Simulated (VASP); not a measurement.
# Ba2H3NO6: formation energy of a vacancy on the Ba site, part 2 of 3

How easily does a vacancy on the Ba site form in Ba2H3NO6? The host is relaxed first, then a supercell is run with and without the defect. The start is a cell from a database of measured crystal structures.

VASP 6.6.1, plane waves and PAW; the level of theory is named at each step.

So far. Step 5 (Reference Ba): The start already met the threshold, so nothing moved. Step 5 (Reference Ba): Energy at zero smearing: -1.91204 eV.

### Step 7. Going on with the relaxation, charge 0

The relaxation goes on from where it stopped.

File INCAR:

```
SYSTEM = Ba3H6N2O12
PREC = Normal
ENCUT = 400
EDIFF = 1E-05
NELM = 120
ISMEAR = 0
SIGMA = 0.05
LREAL = Auto
ALGO = Fast
GGA = PE
NBANDS = 95
ISPIN = 2
MAGMOM = 0 0 0 0.6 0.6 0.6 0 0 0.6 0 0 0 0 0 0 0 0 0 0 0 0 0 0
LORBIT = 11
LWAVE = True
LCHARG = .TRUE.
NCORE = 4
IBRION = 2
NSW = 50
ISIF = 2
EDIFFG = -0.03
POTIM = 0.25
MAXMIX = 40
ISYM = 0
```

File POSCAR:

```
Ba3H6N2O12
1.0
    7.0720693552      0.0000000000      0.0000000000
   -3.5360346776      6.1245917190      0.0000000000
    0.0000000000      0.0000000000      7.6799165504
Ba O N H
3 12 2 6
Direct
    0.6665160170      0.3337719429      0.4998777555
    0.3316983273      0.6646044058      0.0005653242
    0.3336822651      0.6675089370      0.5007354787
    0.0190616041      0.4486497881      0.2656930777
    0.0171420264      0.4470249029      0.7359076466
    0.5501346141      0.5689032157      0.2648948054
    0.5498192405      0.5670581323      0.7356789441
    0.4298354768      0.9822160460      0.2646323550
    0.4302178801      0.9821999197      0.7371052768
    0.8320196307      0.0200411765      0.9975457755
    0.8227489317      0.0044367186      0.4991039213
    0.9781654655      0.8098179911      0.9994539779
    0.9948836008      0.8180510889      0.4992899422
    0.1881914700      0.1671063138      0.0038082553
    0.1812663614      0.1765205425      0.5024409207
    0.9996427730      0.9987244608      0.0012252883
    0.9995791702      0.9996345336      0.5001405362
    0.9645113340      0.2993175417      0.2239925033
    0.9607749266      0.2972954067      0.7777952165
    0.6991975211      0.6635833179      0.2222792008
    0.6989709100      0.6620227281      0.7779115576
    0.3357993289      0.0375603089      0.2214224706
    0.3356670946      0.0372398103      0.7786048298
```

File KPOINTS:

```
Automatic mesh
0
Gamma
2 2 2
0 0 0
```

Potentials, in the order of the species: Ba_sv, O, N and H (PBE family, release 64).

Launch:

```
$ mpirun -np 4 vasp_std
```

It took 6.7 min on 4 MPI ranks of AMD EPYC 9R45, shared host; peak memory 0.67 GiB.

The steps of the relaxation (22 of 42):

| step | energy less that of the first step (eV) | largest force (eV/Å) |
| --- | --- | --- |
| 1 | 0.0000 | 0.2098 |
| 3 | -0.0020 | 0.1335 |
| 5 | -0.0038 | 0.1423 |
| 7 | -0.0067 | 0.2481 |
| 9 | -0.0099 | 0.1651 |
| 11 | -0.0128 | 0.1320 |
| 13 | -0.0145 | 0.1103 |
| 15 | -0.0172 | 0.1840 |
| 17 | -0.0204 | 0.1276 |
| 19 | -0.0218 | 0.0861 |
| 21 | -0.0239 | 0.2277 |
| 22 | -0.0252 | 0.1568 |
| 24 | -0.0277 | 0.1249 |
| 26 | -0.0282 | 0.0992 |
| 28 | -0.0290 | 0.0833 |
| 30 | -0.0308 | 0.1050 |
| 32 | -0.0319 | 0.1631 |
| 34 | -0.0330 | 0.0623 |
| 36 | -0.0331 | 0.0508 |
| 38 | -0.0335 | 0.0607 |
| 40 | -0.0337 | 0.0694 |
| 42 | -0.0340 | 0.0256 |

The atoms that moved most (Å):

| atom | dx | dy | dz | length |
| --- | --- | --- | --- | --- |
| H22 | 0.087 | 0.058 | -0.102 | 0.146 |
| H21 | 0.002 | -0.103 | 0.090 | 0.136 |
| H20 | 0.017 | -0.095 | -0.075 | 0.122 |
| H19 | -0.086 | 0.056 | 0.058 | 0.118 |
| O12 | -0.103 | -0.034 | -0.002 | 0.109 |
| O10 | -0.001 | 0.103 | -0.021 | 0.105 |
| H18 | -0.077 | 0.060 | -0.034 | 0.103 |
| H23 | 0.084 | 0.035 | 0.039 | 0.099 |

The relaxed structure:

```
Ba O N H
1.0
     7.07207    0.00000    0.00000
    -3.53603    6.12459    0.00000
     0.00000    0.00000    7.67992
Ba O N H
3 12 2 6
Cartesian
  3.5512 2.0490 3.8321
  -0.0177 4.0523 0.0071
  0.0295 4.0892 3.8362
  -1.4871 2.7994 2.0448
  -1.4986 2.7779 5.6530
  1.8805 3.4368 2.0073
  1.8791 3.4150 5.6768
  -0.4029 6.0255 2.0080
  -0.3717 6.0151 5.6698
  5.8121 0.2258 7.6404
  5.7970 0.0211 3.8171
  3.9511 4.9256 7.6736
  4.1417 5.0126 3.8509
  0.8108 0.9635 0.0323
  0.6458 1.0809 3.9192
  3.5238 6.1214 -0.0048
  3.5276 6.1195 3.8618
  5.6860 1.8933 1.6862
  5.6572 1.8764 6.0318
  2.6150 3.9691 1.6323
  2.6043 3.9519 6.0639
  2.3293 0.2877 1.5982
  2.3262 0.2627 6.0187
```

Numbers from this step:

```yaml
electronic_cycles: 232
electrons: 118
free_energy_toten: -129.9343 eV
energy_at_zero_smearing: -129.9205 eV
fermi_energy: -1.245 eV
moment_of_the_cell_from_the_last_line_of_the_log: -0.5267 μB
```

Spin moment in the PAW sphere by atom:

| atom | spin moment in the PAW sphere (μB) |
| --- | --- |
| Ba1 | 0.000 |
| Ba2 | 0.000 |
| Ba3 | -0.004 |
| O4 | -0.007 |
| O5 | -0.213 |
| O6 | -0.216 |
| O7 | 0.200 |
| O8 | 0.210 |
| O9 | -0.219 |
| O10 | -0.035 |
| O11 | -0.026 |
| O12 | -0.033 |
| O13 | -0.029 |
| O14 | -0.031 |
| O15 | -0.039 |
| N16 | 0.003 |
| N17 | 0.003 |
| H18 | 0.000 |
| H19 | 0.001 |
| H20 | 0.001 |
| H21 | -0.001 |
| H22 | -0.001 |
| H23 | 0.001 |

Spin density in the ab plane at fractional z = 0.000, through the centre, with atoms of Ba and O and N within 0.45 Å of it.

Ten even steps from '0' (-7.99 × 1e-2 e/Å³) to '9' (0.36 × 1e-2 e/Å³), each cell a mean:
```
99999999999999842799
98999999999999878999
46899999999999999977
06999999999999999723
68999999999999998526
99999999999999998889
99999999999999999999
99999999999999999999
99999999999999999999
99999999999999999999
99999999999999999999
99999999999999999999
99999999999999999999
99999999999999999999
99987899999999999999
99833899999999999999
99622589999999999878
99851799999999997238
99977999999999996159
99999999999999971599
```
Columns run along a (7.1 Å), rows up along b (7.1 Å). Atoms in or near the plane, at fractional coordinates: Ba at (0.33, 0.66), O at (0.84, 0.04), O at (0.96, 0.80), O at (0.19, 0.16), N at (0.00, 0.00).

Valence density in the ab plane at fractional z = 0.000, through the centre, with atoms of Ba and O and N within 0.45 Å of it. It is the smooth field of the valence electrons, not physical close to the nuclei.

Ten even steps from '0' (0.0 e/Å³) to '9' (7.4 e/Å³), each cell a mean:
```
42000000000000034234
31000000000000011123
52000000000000000025
72000001100000000169
30000011110000000277
00000111110000000121
00001100110000000000
00001111100000000000
00001111000000000000
00001110000000000000
00000000000000000000
00000000000000000000
00000000000000000000
00000000000000000000
00001100000000000000
00147410000000000000
00279400000000000110
12466100000000002431
34321000000000016853
43100000000000049744
```
Columns run along a (7.1 Å), rows up along b (7.1 Å). Atoms in or near the plane, at fractional coordinates: Ba at (0.33, 0.66), O at (0.84, 0.04), O at (0.96, 0.80), O at (0.19, 0.16), N at (0.00, 0.00).

The run ended after 42 ionic steps, 0.034 eV below its first step, once the forces on the free atoms met EDIFFG = -0.03.

The 15 first neighbours (H and O) lie 2.98 Å from the site on average (2.82 to 3.10) in the perfect crystal and 2.85 Å on average after the relaxation (-4.4 %, spread from 2.66 to 2.98 Å).

Levels at the Fermi energy are partly filled: the carrier is shared among close levels or spread over a band.

### Step 8. Relaxing the defect, charge 1

This cell carries charge +1, set by NELECT and balanced by a uniform background.

File INCAR:

```
SYSTEM = Ba3H6N2O12
PREC = Normal
ENCUT = 400
EDIFF = 1E-05
NELM = 120
ISMEAR = 0
SIGMA = 0.05
LREAL = Auto
ALGO = Fast
GGA = PE
NELECT = 117
NBANDS = 95
ISPIN = 2
MAGMOM = 0 0 0 0 0.6 0.6 0.6 0.6 0 0 0 0 0 0 0 0 0 0 0 0 0 0 0
LORBIT = 11
LWAVE = True
LCHARG = .FALSE.
NCORE = 4
IBRION = 2
NSW = 50
ISIF = 2
EDIFFG = -0.03
POTIM = 0.4
MAXMIX = 40
ISYM = 0
```

File POSCAR:

```
Ba3H6N2O12
1.0
    7.0720693552      0.0000000000      0.0000000000
   -3.5360346776      6.1245917190      0.0000000000
    0.0000000000      0.0000000000      7.6799165504
Ba O N H
3 12 2 6
Direct
    0.6666666700      0.3333333300      0.5000000000
    0.3333333300      0.6666666700      0.0000000000
    0.3333333300      0.6666666700      0.5000000000
    0.0013173300      0.4520009600      0.2521356200
    0.9964769400      0.4510637600      0.7481167000
    0.5507758700      0.5483328300      0.2488575800
    0.5441914700      0.5468784500      0.7500318100
    0.4538619700      0.0063386900      0.2539325600
    0.4357344200      0.9907470700      0.7493172900
    0.8192534100      0.0010464800      0.0008489200
    0.8205211100      0.0000000000      0.5000000000
    0.0102493900      0.8236888500      0.0025901200
    0.0000000000      0.8205211100      0.5000000000
    0.1769353700      0.1734669600      0.9973311200
    0.1794788900      0.1794788900      0.5000000000
    0.0000000000      0.0000000000      0.0000000000
    0.0000000000      0.0000000000      0.5000000000
    0.9983209600      0.3173768900      0.2480412300
    0.0011044700      0.3085431300      0.7535721800
    0.6830634800      0.6800902200      0.2487738200
    0.6871045600      0.6875431600      0.7461632900
    0.3095843400      0.0009776200      0.2481767400
    0.3166522400      0.0037203400      0.7435593500
```

KPOINTS is that of step 7.

Launch:

```
$ mpirun -np 4 vasp_std
```

The job ended after 14 min (4 MPI ranks; peak memory 0.69 GiB).

Relaxation path (22 of 50):

| step | energy less that of the first step (eV) | largest force (eV/Å) |
| --- | --- | --- |
| 1 | 0.0000 | 5.8081 |
| 3 | -0.4548 | 1.3334 |
| 6 | -0.5883 | 1.6041 |
| 8 | -0.6741 | 1.3093 |
| 10 | -0.8449 | 1.2050 |
| 13 | -0.9935 | 0.7150 |
| 15 | -1.0363 | 0.3897 |
| 17 | -1.0397 | 0.2164 |
| 20 | -1.0449 | 0.4298 |
| 22 | -1.0484 | 0.3526 |
| 24 | -1.0586 | 0.2581 |
| 27 | -1.0634 | 0.3121 |
| 29 | -1.0709 | 0.4690 |
| 31 | -1.0763 | 0.2365 |
| 34 | -1.0916 | 0.3406 |
| 36 | -1.0954 | 0.3553 |
| 38 | -1.1111 | 0.4264 |
| 41 | -1.1440 | 0.3604 |
| 43 | -1.1534 | 0.3271 |
| 45 | -1.1568 | 0.1666 |
| 48 | -1.1601 | 0.4557 |
| 50 | -1.1625 | 0.2525 |

The atoms that moved most (Å):

| atom | dx | dy | dz | length |
| --- | --- | --- | --- | --- |
| H20 | 0.249 | -0.109 | -0.263 | 0.378 |
| H18 | -0.217 | -0.192 | -0.242 | 0.378 |
| H21 | 0.229 | -0.103 | 0.261 | 0.362 |
| H23 | -0.022 | 0.211 | 0.288 | 0.358 |
| H19 | -0.256 | -0.092 | 0.217 | 0.348 |
| H22 | 0.036 | 0.253 | -0.222 | 0.339 |
| O12 | -0.236 | -0.099 | 0.033 | 0.258 |
| O7 | 0.006 | 0.206 | -0.106 | 0.231 |

The relaxed structure:

```
Ba O N H
1.0
     7.07207    0.00000    0.00000
    -3.53604    6.12459    0.00000
     0.00000    0.00000    7.67992
Ba O N H
3 12 2 6
Direct
  0.66567 0.33340 0.50087
  0.33487 0.66791 0.99989
  0.33121 0.66624 0.49911
  0.01443 0.43614 0.26052
  0.01875 0.44112 0.73472
  0.56091 0.57811 0.26263
  0.56177 0.58045 0.73627
  0.42391 0.98184 0.26388
  0.42483 0.98319 0.73663
  0.83600 0.03037 0.99817
  0.82072 0.00273 0.49889
  0.96876 0.80755 0.00694
  0.99467 0.81872 0.50386
  0.19063 0.16175 0.99740
  0.17861 0.17643 0.49778
  0.99830 0.00010 0.00042
  0.99792 0.99922 0.50027
  0.95194 0.28610 0.21650
  0.95738 0.29346 0.78181
  0.70936 0.66235 0.21452
  0.71109 0.67075 0.78010
  0.33539 0.04232 0.21924
  0.33084 0.03824 0.78104
```

The run used up its steps with a largest force of 0.25 eV/Å at its last finished step, so it is continued.

### Step 9. Going on with the relaxation, charge 1

This cell carries charge +1, set by NELECT and balanced by a uniform background.

INCAR, as its differences from that of step 8:

```diff
@@ -22,3 +22,3 @@
 EDIFFG = -0.03
-POTIM = 0.4
+POTIM = 0.25
 MAXMIX = 40
```

File POSCAR:

```
Ba3H6N2O12
1.0
    7.0720693552      0.0000000000      0.0000000000
   -3.5360346776      6.1245917190      0.0000000000
    0.0000000000      0.0000000000      7.6799165504
Ba O N H
3 12 2 6
Direct
    0.6656737379      0.3333966435      0.5008702054
    0.3348669614      0.6679111633      0.9998884122
    0.3312097154      0.6662418241      0.4991057883
    0.0144288635      0.4361354562      0.2605182226
    0.0187532102      0.4411233506      0.7347195248
    0.5609140668      0.5781082204      0.2626270105
    0.5617671239      0.5804486785      0.7362659866
    0.4239051094      0.9818383389      0.2638818042
    0.4248336519      0.9831859383      0.7366300710
    0.8360043458      0.0303712964      0.9981714080
    0.8207150770      0.0027288015      0.4988920301
    0.9687553065      0.8075522240      0.0069369644
    0.9946695345      0.8187227595      0.5038621059
    0.1906286190      0.1617463943      0.9973955310
    0.1786133908      0.1764292085      0.4977766875
    0.9982996480      0.0001021608      0.0004218440
    0.9979225125      0.9992215884      0.5002682564
    0.9519412385      0.2861015140      0.2165011743
    0.9573798439      0.2934626897      0.7818056673
    0.7093602159      0.6623513058      0.2145222529
    0.7110889414      0.6707463450      0.7801010778
    0.3353877922      0.0423173466      0.2192426820
    0.3308406436      0.0382388317      0.7810436231
```

KPOINTS is that of step 8.

Launch:

```
$ mpirun -np 4 vasp_std
```

It took 8.3 min on 4 MPI ranks; peak memory 0.69 GiB.

Step by step (22 of 50):

| step | energy less that of the first step (eV) | largest force (eV/Å) |
| --- | --- | --- |
| 1 | 0.0000 | 0.2429 |
| 3 | -0.0028 | 0.1152 |
| 6 | -0.0093 | 0.2505 |
| 8 | -0.0147 | 0.3056 |
| 10 | -0.0222 | 0.2155 |
| 13 | -0.0268 | 0.1206 |
| 15 | -0.0293 | 0.1129 |
| 17 | -0.0375 | 0.1228 |
| 20 | -0.0439 | 0.1799 |
| 22 | -0.0460 | 0.1760 |
| 24 | -0.0483 | 0.1636 |
| 27 | -0.0504 | 0.0963 |
| 29 | -0.0523 | 0.1228 |
| 31 | -0.0537 | 0.1109 |
| 34 | -0.0555 | 0.0919 |
| 36 | -0.0563 | 0.0822 |
| 38 | -0.0568 | 0.0911 |
| 41 | -0.0582 | 0.0629 |
| 43 | -0.0585 | 0.0685 |
| 45 | -0.0589 | 0.0633 |
| 48 | -0.0591 | 0.0382 |
| 50 | -0.0593 | 0.0512 |

The atoms that moved most (Å):

| atom | dx | dy | dz | length |
| --- | --- | --- | --- | --- |
| H23 | 0.134 | 0.140 | 0.158 | 0.250 |
| H18 | -0.099 | 0.086 | -0.098 | 0.164 |
| H20 | -0.005 | -0.101 | -0.117 | 0.154 |
| O14 | 0.096 | -0.076 | 0.019 | 0.124 |
| O12 | -0.111 | -0.039 | 0.024 | 0.120 |
| O10 | 0.032 | 0.111 | -0.023 | 0.118 |
| H21 | -0.043 | -0.097 | 0.039 | 0.114 |
| H19 | -0.056 | 0.033 | 0.085 | 0.108 |

The relaxed structure:

```
Ba O N H
1.0
     7.07207    0.00000    0.00000
    -3.53604    6.12459    0.00000
     0.00000    0.00000    7.67992
Ba O N H
3 12 2 6
Cartesian
  3.5347 2.0415 3.8524
  -0.0101 4.0959 7.6684
  -0.0126 4.0820 3.8322
  -1.4858 2.7245 1.9901
  -1.4605 2.7181 5.6695
  1.9258 3.5118 2.0006
  1.8799 3.4752 5.6567
  -0.4229 6.0369 2.0151
  -0.4574 6.0593 5.6783
  5.8366 0.2972 7.6426
  5.8073 -0.0812 3.8325
  3.8845 4.9069 0.0771
  4.2134 5.0291 3.9057
  0.8719 0.9143 7.6790
  0.5806 1.0890 3.7488
  7.0679 -0.0009 0.0148
  3.5362 6.0904 3.8293
  5.6215 1.8379 1.5643
  5.6767 1.8303 6.0897
  2.6699 3.9560 1.5309
  2.6142 4.0107 6.0306
  2.2864 0.2795 1.6284
  2.3387 0.3744 6.1564
```

The run used up its steps with a largest force of 0.05 eV/Å at its last finished step, short of the threshold. The session uses it under a looser, picked bar, without proof that a minimum is near.

### Step 10. The defect cell, charge -1

This cell carries charge -1, set by NELECT and balanced by a uniform background.

File INCAR:

```
SYSTEM = Ba3H6N2O12
PREC = Normal
ENCUT = 400
EDIFF = 1E-05
NELM = 120
ISMEAR = 0
SIGMA = 0.05
LREAL = Auto
ALGO = Fast
GGA = PE
NELECT = 119
NBANDS = 96
ISPIN = 2
MAGMOM = 0 0 0 0.6 0.6 0 0.6 0 0.6 0 0 0 0 0 0 0 0 0 0 0 0 0 0
LORBIT = 11
LWAVE = True
LCHARG = .FALSE.
NCORE = 4
IBRION = 2
NSW = 50
ISIF = 2
EDIFFG = -0.03
POTIM = 0.4
MAXMIX = 40
ISYM = 0
```

File POSCAR:

```
Ba3H6N2O12
1.0
    7.0720693552      0.0000000000      0.0000000000
   -3.5360346776      6.1245917190      0.0000000000
    0.0000000000      0.0000000000      7.6799165504
Ba O N H
3 12 2 6
Direct
    0.6666666700      0.3333333300      0.5000000000
    0.3333333300      0.6666666700      0.0000000000
    0.3333333300      0.6666666700      0.5000000000
    0.0000448600      0.4566501500      0.2487868800
    0.9966650400      0.4479815800      0.7517772000
    0.5490529400      0.5508092400      0.2476281600
    0.5464909600      0.5437676400      0.7532870100
    0.4534690100      0.0016192300      0.2516035500
    0.4494921900      0.0038362400      0.7580340800
    0.8093352000      0.9915288500      0.9941216900
    0.8205211100      0.0000000000      0.5000000000
    0.0035803000      0.8215525600      0.0011095400
    0.0000000000      0.8205211100      0.5000000000
    0.1782843400      0.1806688700      0.0070368800
    0.1794788900      0.1794788900      0.5000000000
    0.0000000000      0.0000000000      0.0000000000
    0.0000000000      0.0000000000      0.5000000000
    0.9943581100      0.3145453400      0.2547491000
    0.0028213700      0.3186898700      0.7592770000
    0.6866822900      0.6848335600      0.2469880400
    0.6884742500      0.6852433100      0.7493017600
    0.3149381600      0.0031832500      0.2458345700
    0.3013423400      0.9880781800      0.7546823600
```

KPOINTS is that of step 9.

Launch:

```
$ mpirun -np 4 vasp_std
```

Wall time 11 min (4 MPI ranks); peak memory 0.67 GiB.

Relaxation path (22 of 50):

| step | energy less that of the first step (eV) | largest force (eV/Å) |
| --- | --- | --- |
| 1 | 0.0000 | 2.3616 |
| 3 | -0.2260 | 1.5068 |
| 6 | -0.6537 | 2.8942 |
| 8 | -0.8956 | 1.1923 |
| 10 | -0.9409 | 0.5812 |
| 13 | -0.9598 | 0.2402 |
| 15 | -0.9654 | 0.3905 |
| 17 | -0.9719 | 0.2554 |
| 20 | -0.9865 | 0.6617 |
| 22 | -1.0032 | 0.4183 |
| 24 | -1.0084 | 0.4263 |
| 27 | -1.0306 | 0.3213 |
| 29 | -1.0421 | 0.3963 |
| 31 | -1.0566 | 0.4494 |
| 34 | -1.0732 | 0.3921 |
| 36 | -1.0794 | 0.2530 |
| 38 | -1.0850 | 0.2274 |
| 41 | -1.0960 | 0.2876 |
| 43 | -1.1025 | 0.1614 |
| 45 | -1.1033 | 0.1868 |
| 48 | -1.1120 | 0.1903 |
| 50 | -1.1181 | 0.5293 |

The atoms that moved most (Å):

| atom | dx | dy | dz | length |
| --- | --- | --- | --- | --- |
| H23 | 0.156 | 0.353 | 0.211 | 0.440 |
| H19 | -0.356 | -0.063 | 0.247 | 0.438 |
| H22 | 0.156 | 0.299 | -0.265 | 0.429 |
| H21 | 0.144 | -0.260 | 0.298 | 0.421 |
| H20 | 0.196 | -0.278 | -0.246 | 0.420 |
| H18 | -0.282 | -0.040 | -0.282 | 0.401 |
| O10 | 0.052 | 0.189 | -0.027 | 0.198 |
| O9 | -0.002 | -0.113 | -0.158 | 0.194 |

Final coordinates:

```xyz
23
Lattice="7.0721 0.0000 0.0000 -3.5360 6.1246 0.0000 0.0000 0.0000 7.6799" Properties=species:S:1:pos:R:3 pbc="T T T"
Ba    3.5323    2.0376    3.8469
Ba   -0.0146    4.0875    0.0175
Ba    0.0012    4.0869    3.8500
O    -1.5069    2.7998    2.0116
O     5.5634    2.7583    5.6511
O     1.8752    3.4303    2.0234
O     1.8644    3.4190    5.6753
O     3.1544   -0.0946    2.0399
O     3.1635   -0.0892    5.6633
O     2.2691    6.2621    7.6077
O     5.7956    0.0497    3.8131
O    -3.0202    4.9574    0.0154
O    -2.9547    5.0008    3.8739
O     0.7275    1.0324    0.0897
O     0.6707    1.0717    3.8657
N    -0.0070    0.0034    0.0019
N    -0.0025   -0.0027    3.8535
H     5.6376    1.8865    1.6748
H    -1.4633    1.8884    6.0782
H     2.6311    3.9167    1.6509
H     2.5903    3.9365    6.0523
H     2.3717    0.3181    1.6225
H    -1.2064    6.4046    6.0065
```

The run used up its steps with a largest force of 0.53 eV/Å at its last finished step, so it is continued.

(Continued in part 3 of 3.)

[Lines on the potential files, build, host, timing and source positions are cut from VASP's logs without a mark.]

[Logs are printed without paths, hosts, clocks, repeated set-up lines and the standing remarks that a program may print on its own settings, such as how far it seeks lower states.]

[Hosts, paths, dates, database ids (printed as entryN), source tags and the programs' standing remarks are cut or masked in the printed files.]

[In band tables of VASP the shares of atoms and orbitals are scaled to a sum of 1 inside the atoms' spheres.]

[Runs that stopped without an error message from VASP are left out.]
